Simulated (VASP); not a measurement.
# Ca2AsI (R-3m) in VASP: notebook

Runs on Ca2AsI. Level: r2SCAN. Tasks: single point.

Program: VASP 6.6.1. These are calculated values, not measurements. Logs are shortened: lines on timing, memory, paths and dates and some standing lists are left out, and cuts for length are marked.

## (1) The cell of the first run

Symmetry: R-3m, No. 166, trigonal system. Conventional cell: a = 4.265 Å, b = 4.265 Å, c = 21.621 Å, α = 90.00°, β = 90.00°, γ = 120.00°. Ca (site symmetry 3m) is surrounded by 3 As at 2.83 Å. Around As (site symmetry -3m) lie 6 Ca at 2.83 Å. Around I (site symmetry -3m) lie 6 Ca at 3.31 Å.

## (2) Single point, r2SCAN (strain -0.030 along x and y, -0.030 along z, atoms carried along)

POSCAR reads:

```
Ca2AsI
1.0
    2.1325442229      1.2312249811      7.2071000000
   -2.1325442229      1.2312249811      7.2071000000
    0.0000000000     -2.4624499622      7.2071000000
Ca As I
2 1 1
Direct
    0.2313000000      0.2313000000      0.2313000000
    0.7687000000      0.7687000000      0.7687000000
    0.5000000000      0.5000000000      0.5000000000
    0.0000000000      0.0000000000      0.0000000000
```

INCAR.step1 reads:

```
PREC = Accurate ; ENCUT = 520
ISMEAR = 0 ; SIGMA = 0.05
LREAL = False ; LASPH = True
NELM = 60 ; NBANDS = 24
GGA = PE ; ALGO = Normal
EDIFF = 1E-4 ; LWAVE = True
LCHARG = False
```

INCAR.step2 reads:

```
PREC = Accurate ; ENCUT = 520
EDIFF = 1E-6 ; ISMEAR = 0
SIGMA = 0.05 ; LREAL = False
LASPH = True ; NELM = 60
ALGO = Normal ; ISIF = 2
LWAVE = False ; LCHARG = False
METAGGA = R2SCAN ; LMIXTAU = True
NBANDS = 24 ; ISTART = 1
```

KPOINTS reads:

```
Automatic mesh
0
Gamma
  6 6 6
```

Potentials or basis: VASP PAW PBE potentials, release 64 (Ca_sv, As, I).

Run with:

```bash
> cat potpaw_PBE.64/Ca_sv/POTCAR potpaw_PBE.64/As/POTCAR potpaw_PBE.64/I/POTCAR > POTCAR
> cp INCAR.step1 INCAR
> mpirun -np 1 vasp_std > vasp.out
> cp INCAR.step2 INCAR
> mpirun -np 1 vasp_std > vasp.out
```

OUTCAR:

```text
PREC = Accurate
   ENCUT = 520
   EDIFF = 1E-6
   ISMEAR = 0
   LREAL = False
   LASPH = True
   NELM = 60
   ISIF = 2
   METAGGA = R2SCAN
   ISTART = 1

 ion  position               nearest neighbor table
   1  0.231  0.231  0.231-   3 2.83   3 2.83   3 2.83   4 3.31   4 3.31   4 3.31
   2  0.769  0.769  0.769-   3 2.83   3 2.83   3 2.83   4 3.31   4 3.31   4 3.31
   3  0.500  0.500  0.500-   1 2.83   2 2.83   1 2.83   1 2.83   2 2.83   2 2.83
   4  0.000  0.000  0.000-   2 3.31   1 3.31   2 3.31   2 3.31   1 3.31   1 3.31

  LATTYP: Found a trigonal (rhomboedric) cell.
 ALAT       =     7.6161637474
 COS(alpha) =     0.8431972981

  Lattice vectors:

 A1 = (   2.1325442229,   1.2312249811,   7.2071000000)
 A2 = (  -2.1325442229,   1.2312249811,   7.2071000000)
 A3 = (   0.0000000000,  -2.4624499622,   7.2071000000)

Analysis of symmetry for initial positions (statically):
=====================================================================
 Subroutine PRICEL returns:
 Original cell was already a primitive cell.

 Routine SETGRP: Setting up the symmetry group for a
 trigonal (rhombohedral) supercell.

 Subroutine GETGRP returns: Found 12 space group operations
 (whereof 12 operations were pure point group operations)
 out of a pool of 12 trial point group operations.

The static configuration has the point symmetry D_3d.

Analysis of symmetry for dynamics (positions and initial velocities):
=====================================================================
 Subroutine PRICEL returns:
 Original cell was already a primitive cell.

 Routine SETGRP: Setting up the symmetry group for a
 trigonal (rhombohedral) supercell.

 Subroutine GETGRP returns: Found 12 space group operations
 (whereof 12 operations were pure point group operations)
 out of a pool of 12 trial point group operations.

The dynamic configuration has the point symmetry D_3d.

 Subroutine INISYM returns: Found 12 space group operations
 (whereof 12 operations are pure point group operations),
 and found     1 'primitive' translations

----------------------------------------------------------------------------------------

                                     Primitive cell

  volume of cell :     113.5396

  direct lattice vectors                    reciprocal lattice vectors
     2.132544223  1.231224981  7.207100000     0.234461726  0.135366541  0.046250688
    -2.132544223  1.231224981  7.207100000    -0.234461726  0.135366541  0.046250688
     0.000000000 -2.462449962  7.207100000     0.000000000 -0.270733082  0.046250688

  length of vectors
     7.616163747  7.616163747  7.616163747     0.274655289  0.274655289  0.274655289

  position of ions in fractional coordinates (direct lattice)
     0.231300000  0.231300000  0.231300000
     0.768700000  0.768700000  0.768700000
     0.500000000  0.500000000  0.500000000
     0.000000000  0.000000000  0.000000000

  ion indices of the primitive-cell ions
   primitive index   ion index
                 1           1
                 2           2
                 3           3
                 4           4

----------------------------------------------------------------------------------------

 KPOINTS: Automatic mesh

Automatic generation of k-mesh.
 Grid dimensions read from file:
 generate k-points for:    6    6    6

 Generating k-lattice:

  Cartesian coordinates                     Fractional coordinates (reciprocal lattice)
     0.039076954  0.022561090  0.007708448     0.166666667  0.000000000 -0.000000000
    -0.039076954  0.022561090  0.007708448     0.000000000  0.166666667 -0.000000000
     0.000000000 -0.045122180  0.007708448    -0.000000000 -0.000000000  0.166666667

  Length of vectors
     0.045775881  0.045775881  0.045775881

  Shift w.r.t. Gamma in fractional coordinates (k-lattice)
     0.000000000  0.000000000  0.000000000

 Subroutine IBZKPT returns following result:
 ===========================================

 Found     32 irreducible k-points:

 Following reciprocal coordinates:
            Coordinates               Weight
  0.000000  0.000000  0.000000      1.000000
  0.166667  0.000000 -0.000000      6.000000
  0.333333 -0.000000  0.000000      6.000000
  0.500000  0.000000  0.000000      3.000000
  0.166667  0.166667 -0.000000      6.000000
  0.333333  0.166667  0.000000     12.000000
[... 16 lines left out ...]
  0.500000  0.500000  0.166667      6.000000
 -0.333333  0.500000  0.166667     12.000000
 [... further k-points ...]
   k-points           NKPTS =     32   k-points in BZ     NKDIM =     32   number of bands    NBANDS=     24
   number of dos      NEDOS =    301   number of ions     NIONS =      4
   total plane-waves  NPLWV = 216000
   dimension x,y,z NGX =    60 NGY =   60 NGZ =   60
   dimension x,y,z NGXF=   120 NGYF=  120 NGZF=  120
   ions per type =               2   1   1
   NGX,Y,Z   is equivalent  to a cutoff of  13.10, 13.10, 13.10 a.u.
   NGXF,Y,Z  is equivalent  to a cutoff of  26.19, 26.19, 26.19 a.u.
 SYSTEM =  unknown system
   PREC   = accura    normal or accurate (medium, high low for compatibility)
   ISTART =      1    job   : 0-new  1-cont  2-samecut
   ICHARG =      0    charge: 1-file 2-atom 10-const
   ISPIN  =      1    spin polarized calculation?
   LNONCOLLINEAR =      F non collinear calculations
   LSORBIT =      F    spin-orbit coupling
   LASPH  =      T    aspherical Exc in radial PAW
   ENCUT  =  520.0 eV  38.22 Ry    6.18 a.u.  14.16 14.16 14.16*2*pi/ulx,y,z
   NELM   =     60;   NELMIN=  2; NELMDL=  0     # of ELM steps
   EDIFF  = 0.1E-05   stopping-criterion for ELM
   LREAL  =      F    real-space projection
   EDIFFG = 0.1E-04   stopping-criterion for IOM
   NSW    =      0    number of steps for IOM
   IBRION =     -1    ionic relax: 0-MD 1-quasi-New 2-CG
   NFREE  =      0    steps in history (QN), initial steepest desc. (CG)
   ISIF   =      2    stress and relaxation
   ISYM   =      2    0-nonsym 1-usesym 2-fastsym
   POTIM  = 0.5000    time-step for ionic-motion
   TEBEG  =    0.0;   TEEND  =   0.0 temperature during run
   PSTRESS=    0.0 pullay stress
   NELECT =      32.0000    total number of electrons
   NUPDOWN=      -1.0000    fix difference up-down
   EMIN   =  10.00;   EMAX   =-10.00  energy-range for DOS
   EFERMI =   0.00;   METHOD = LEGACY
   ISMEAR =     0;   SIGMA  =   0.05  broadening in eV -4-tet -1-fermi 0-gaus
   EFERMI_NEDOS =   21; number of points for ismear=-14 and -15
   IALGO  =     38    algorithm
   IMIX   =      4    mixing-type and parameters
     AMIX     =   0.40;   BMIX     =  1.00
     AMIX_MAG =   1.60;   BMIX_MAG =  1.00
  volume/ion in A,a.u.               =      28.38       191.55
  Fermi-wavevector in a.u.,A,eV,Ry     =   1.073353  2.028342 15.675078  1.152086
  Thomas-Fermi vector in A             =   2.209149
   LORBIT       =      0    0 simple, 1 ext, 2 COOP (PROOUT), +10 PAW based schemes
   METAGGA = R2SCAN    functional components
   LHFCALC =     F    Hartree Fock is set to
   AEXX    =    0.0000 exact exchange contribution
   IVDW    =     0    specifies the selected vdW correction
   LEPSILON=     F    determine dielectric tensor
   LRPA    =     F    only Hartree local field effects (RPA)
 non-spin polarized calculation
 Gauss-broadening in eV      SIGMA  =   0.05
  energy-cutoff  :      520.00
  volume of cell :      113.54
 maximum number of plane-waves:      3080
 NGX is ok and might be reduce to    60
   NGX = 29   NGY = 29   NGZ = 29

 number of electron      32.0000001 magnetization

 Free energy of the ion-electron system (eV)
  ---------------------------------------------------
  ext. energy  EPLUGINS =         0.00000000
  ---------------------------------------------------
  free energy    TOTEN  =       -59.76072358 eV

  energy without entropy =      -59.76072358  energy(sigma->0) =      -59.76072358

 E-fermi :   4.0192     XC(G=0):  -9.4354

 val. band max:        3.6720021721   @ k =   0.0000   0.0000   0.0000
 cond. band min:       5.4258966502   @ k =   0.5000   0.5000   0.0000
 fundamental gap:      1.7538944780
 Fermi energy:         4.0192416460

 k-point     1 :       0.0000    0.0000    0.0000
  band No.  band energies     occupation
      1     -38.0950      2.00000
      2     -38.0801      2.00000
      3     -18.3884      2.00000
      4     -18.2519      2.00000
      5     -18.2271      2.00000
      6     -18.2271      2.00000
[... 16 lines left out ...]
     23       8.3101      0.00000
     24       8.9552      0.00000

 k-point     2 :       0.1667    0.0000   -0.0000
  band No.  band energies     occupation
      1     -38.0932      2.00000
      2     -38.0801      2.00000
      3     -18.3784      2.00000
      4     -18.2688      2.00000
      5     -18.2352      2.00000
      6     -18.2338      2.00000
[... 16 lines left out ...]
     23       8.7482      0.00000
     24       9.2542      0.00000

 k-point     3 :       0.3333   -0.0000    0.0000
  band No.  band energies     occupation
      1     -38.0891      2.00000
      2     -38.0805      2.00000
      3     -18.3578      2.00000
      4     -18.3077      2.00000
      5     -18.2502      2.00000
      6     -18.2489      2.00000
[... 16 lines left out ...]
     23       9.2500      0.00000
     24       9.5777      0.00000

 k-point     4 :       0.5000    0.0000    0.0000
  band No.  band energies     occupation
      1     -38.0863      2.00000
      2     -38.0815      2.00000
      3     -18.3398      2.00000
      4     -18.3371      2.00000
      5     -18.2552      2.00000
      6     -18.2522      2.00000
[... 16 lines left out ...]
     23       9.2224      0.00000
     24       9.2278      0.00000

 k-point     5 :       0.1667    0.1667   -0.0000
  band No.  band energies     occupation
      1     -38.0932      2.00000
      2     -38.0801      2.00000
      3     -18.3776      2.00000
      4     -18.2708      2.00000
      5     -18.2356      2.00000
      6     -18.2327      2.00000
[... 16 lines left out ...]
     23       8.7817      0.00000
     24       9.3708      0.00000

 k-point     6 :       0.3333    0.1667    0.0000
  band No.  band energies     occupation
      1     -38.0902      2.00000
      2     -38.0803      2.00000
      3     -18.3626      2.00000
      4     -18.2939      2.00000
      5     -18.2645      2.00000
      6     -18.2340      2.00000
[... 16 lines left out ...]
     23       9.0415      0.00000
     24       9.1484      0.00000
[... 379 lines left out ...]
 k-point    21 :      -0.3333    0.3333    0.1667
  band No.  band energies     occupation
      1     -38.0863      2.00000
      2     -38.0815      2.00000
      3     -18.3448      2.00000
      4     -18.3248      2.00000
      5     -18.2816      2.00000
      6     -18.2402      2.00000
[... 16 lines left out ...]
     23       9.2942      0.00000
     24       9.6649      0.00000

 k-point    22 :      -0.1667    0.3333    0.1667
  band No.  band energies     occupation
      1     -38.0864      2.00000
      2     -38.0814      2.00000
      3     -18.3456      2.00000
      4     -18.3234      2.00000
      5     -18.2809      2.00000
      6     -18.2405      2.00000
[... 16 lines left out ...]
     23       9.0821      0.00000
     24       9.4335      0.00000

 k-point    23 :       0.5000    0.5000    0.1667
  band No.  band energies     occupation
      1     -38.0890      2.00000
      2     -38.0806      2.00000
      3     -18.3567      2.00000
      4     -18.3177      2.00000
      5     -18.2504      2.00000
      6     -18.2448      2.00000
[... 16 lines left out ...]
     23       9.1334      0.00000
     24       9.4051      0.00000

 k-point    24 :      -0.3333    0.5000    0.1667
  band No.  band energies     occupation
      1     -38.0863      2.00000
      2     -38.0814      2.00000
      3     -18.3459      2.00000
      4     -18.3274      2.00000
      5     -18.2804      2.00000
      6     -18.2385      2.00000
[... 16 lines left out ...]
     23       9.3037      0.00000
     24       9.4389      0.00000

 [... further k-points ...]
[... 5 lines left out ...]
  --------------------------------------------------------------------------------------
  -------------------------------------------------------------------------------------
  Total        3.0948703      3.0948703      2.9359957     -0.0000000      0.0000000      0.0000000
  in kB       43.6722708     43.6722708     41.4303622     -0.0000000      0.0000000      0.0000000
  external PRESSURE =      42.9249680 kB  Pullay stress =       0.0000000 kB

 VOLUME and BASIS-vectors are now :
 -----------------------------------------------------------------------------
  energy-cutoff  :      520.00
  volume of cell :      113.54
      direct lattice vectors                 reciprocal lattice vectors
     2.132544223  1.231224981  7.207100000     0.234461726  0.135366541  0.046250688
    -2.132544223  1.231224981  7.207100000    -0.234461726  0.135366541  0.046250688
     0.000000000 -2.462449962  7.207100000     0.000000000 -0.270733082  0.046250688

 POSITION                                       TOTAL-FORCE (eV/Angst)
 -----------------------------------------------------------------------------------
      0.00000      0.00000      5.00101         0.000000     -0.000000      0.386573
      0.00000      0.00000     16.62029         0.000000      0.000000     -0.386573
      0.00000      0.00000     10.81065         0.000000      0.000000     -0.000000
      0.00000      0.00000      0.00000         0.000000      0.000000      0.000000
 -----------------------------------------------------------------------------------
    total drift:                                0.000000     -0.000000      0.000000

  FREE ENERGIE OF THE ION-ELECTRON SYSTEM (eV)
  ---------------------------------------------------
  free  energy   TOTEN  =       -59.7607235752 eV

  energy  without entropy=      -59.7607235752  energy(sigma->0) =      -59.76072358
```

Wall time 7.7 min (1 thread of Intel Xeon 6975P-C (Granite Rapids), shared host); peak memory 0.58 GiB.

What came out:

| Item | Value |
| --- | --- |
| Free energy | -59.7607 eV |
| Pressure | 4.3 GPa |
| Largest force | 0.387 eV/Å |
| Band gap on the k mesh | 1.75 eV, indirect (least direct gap 2.07 eV) |

Forces in eV/Å, atoms in the order of the input:
```
Ca   0.000  0.000  0.387
Ca   0.000  0.000 -0.387
As   0.000  0.000  0.000
I    0.000  0.000  0.000
```

Stress tensor (GPa, compression positive):
```
4.37 0.00 0.00
0.00 4.37 0.00
0.00 0.00 4.14
```

Caveat: the PAW data sets were made with another functional, which shifts forces and pressure a little; spin-orbit coupling is left out, which moves the levels of the heavy elements. A k mesh can miss the band edges.

## (3) Single point, r2SCAN (strain -0.030 along x and y, -0.015 along z, atoms carried along)

POSCAR reads:

```
Ca2AsI
1.0
    2.1325442229      1.2312249811      7.3185500000
   -2.1325442229      1.2312249811      7.3185500000
    0.0000000000     -2.4624499622      7.3185500000
Ca As I
2 1 1
Direct
    0.2313000000      0.2313000000      0.2313000000
    0.7687000000      0.7687000000      0.7687000000
    0.5000000000      0.5000000000      0.5000000000
    0.0000000000      0.0000000000      0.0000000000
```

INCAR.step1 reads:

```
ALGO     = Normal         # electronic algorithm
EDIFF    = 1E-4           # SCF threshold, eV
ENCUT    = 520            # plane-wave cutoff, eV
GGA      = PE             # functional
ISMEAR   = 0              # smearing method
LASPH    = T              # aspherical terms in the spheres
LCHARG   = F              # write CHGCAR
LREAL    = F              # projectors in reciprocal space
LWAVE    = T              # write WAVECAR
NBANDS   = 24             # bands
NELM     = 100            # most SCF steps
PREC     = Accurate       # precision mode
SIGMA    = 0.05           # smearing width, eV
```

INCAR.step2 reads:

```
ALGO     = Normal         # electronic algorithm
EDIFF    = 1E-7           # SCF threshold, eV
ENCUT    = 520            # plane-wave cutoff, eV
ISIF     = 2              # what is computed and relaxed
ISMEAR   = 0              # smearing method
ISTART   = 1            
LASPH    = T              # aspherical terms in the spheres
LCHARG   = F              # write CHGCAR
LMIXTAU  = T            
LREAL    = F              # projectors in reciprocal space
LWAVE    = F              # write WAVECAR
METAGGA  = R2SCAN         # meta-GGA
NBANDS   = 24             # bands
NELM     = 100            # most SCF steps
PREC     = Accurate       # precision mode
SIGMA    = 0.05           # smearing width, eV
```

KPOINTS reads:

```
k-points
0
Gamma
  6 6 6
```

Potentials or basis: VASP PAW PBE potentials, release 64 (Ca_sv, As, I).

Run with:

```bash
> cat potpaw_PBE.64/Ca_sv/POTCAR potpaw_PBE.64/As/POTCAR potpaw_PBE.64/I/POTCAR > POTCAR
> cp INCAR.step1 INCAR
> mpirun -np 1 vasp_std > vasp.out
> cp INCAR.step2 INCAR
> mpirun -np 1 vasp_std > vasp.out
```

Run time: 9.1 min. Hardware: 1 thread of Intel Xeon 6975P-C (Granite Rapids), shared host; peak memory 0.58 GiB.

Results (log left out):

| Item | Value |
| --- | --- |
| Free energy | -59.8000 eV |
| Pressure | 3.5 GPa |
| Largest force | 0.301 eV/Å |
| Band gap on the k mesh | 1.74 eV, indirect (least direct gap 2.07 eV) |

Forces in eV/Å, atoms in the order of the input:
```
Ca   0.000  0.000  0.301
Ca   0.000  0.000 -0.301
As   0.000  0.000  0.000
I    0.000  0.000  0.000
```

Stress tensor (GPa, compression positive):
```
3.80 0.00 0.00
0.00 3.80 0.00
0.00 0.00 2.96
```

Levels at points of the mesh, in eV from the valence-band top:
```csv
k point,band 13,band 14,band 15,band 16,band 17,band 18,band 19,band 20
"(0.00, 0.00, 0.00)",-2.64,-0.62,0.00,0.00,3.14,3.43,3.43,3.53
"(0.50, 0.00, 0.00)",-3.14,-2.15,-0.85,-0.33,2.50,3.42,4.20,4.94
"(0.50, 0.50, 0.00)",-3.14,-1.72,-0.52,-0.32,1.74,3.29,3.64,4.60
"(0.50, 0.50, 0.50)",-2.60,-1.72,-0.18,-0.18,3.07,3.76,3.76,4.04
```

Caveat: the PAW data sets were made with another functional, which shifts forces and pressure a little; spin-orbit coupling is left out, which moves the levels of the heavy elements.

(Continued in part 2 of 2.)
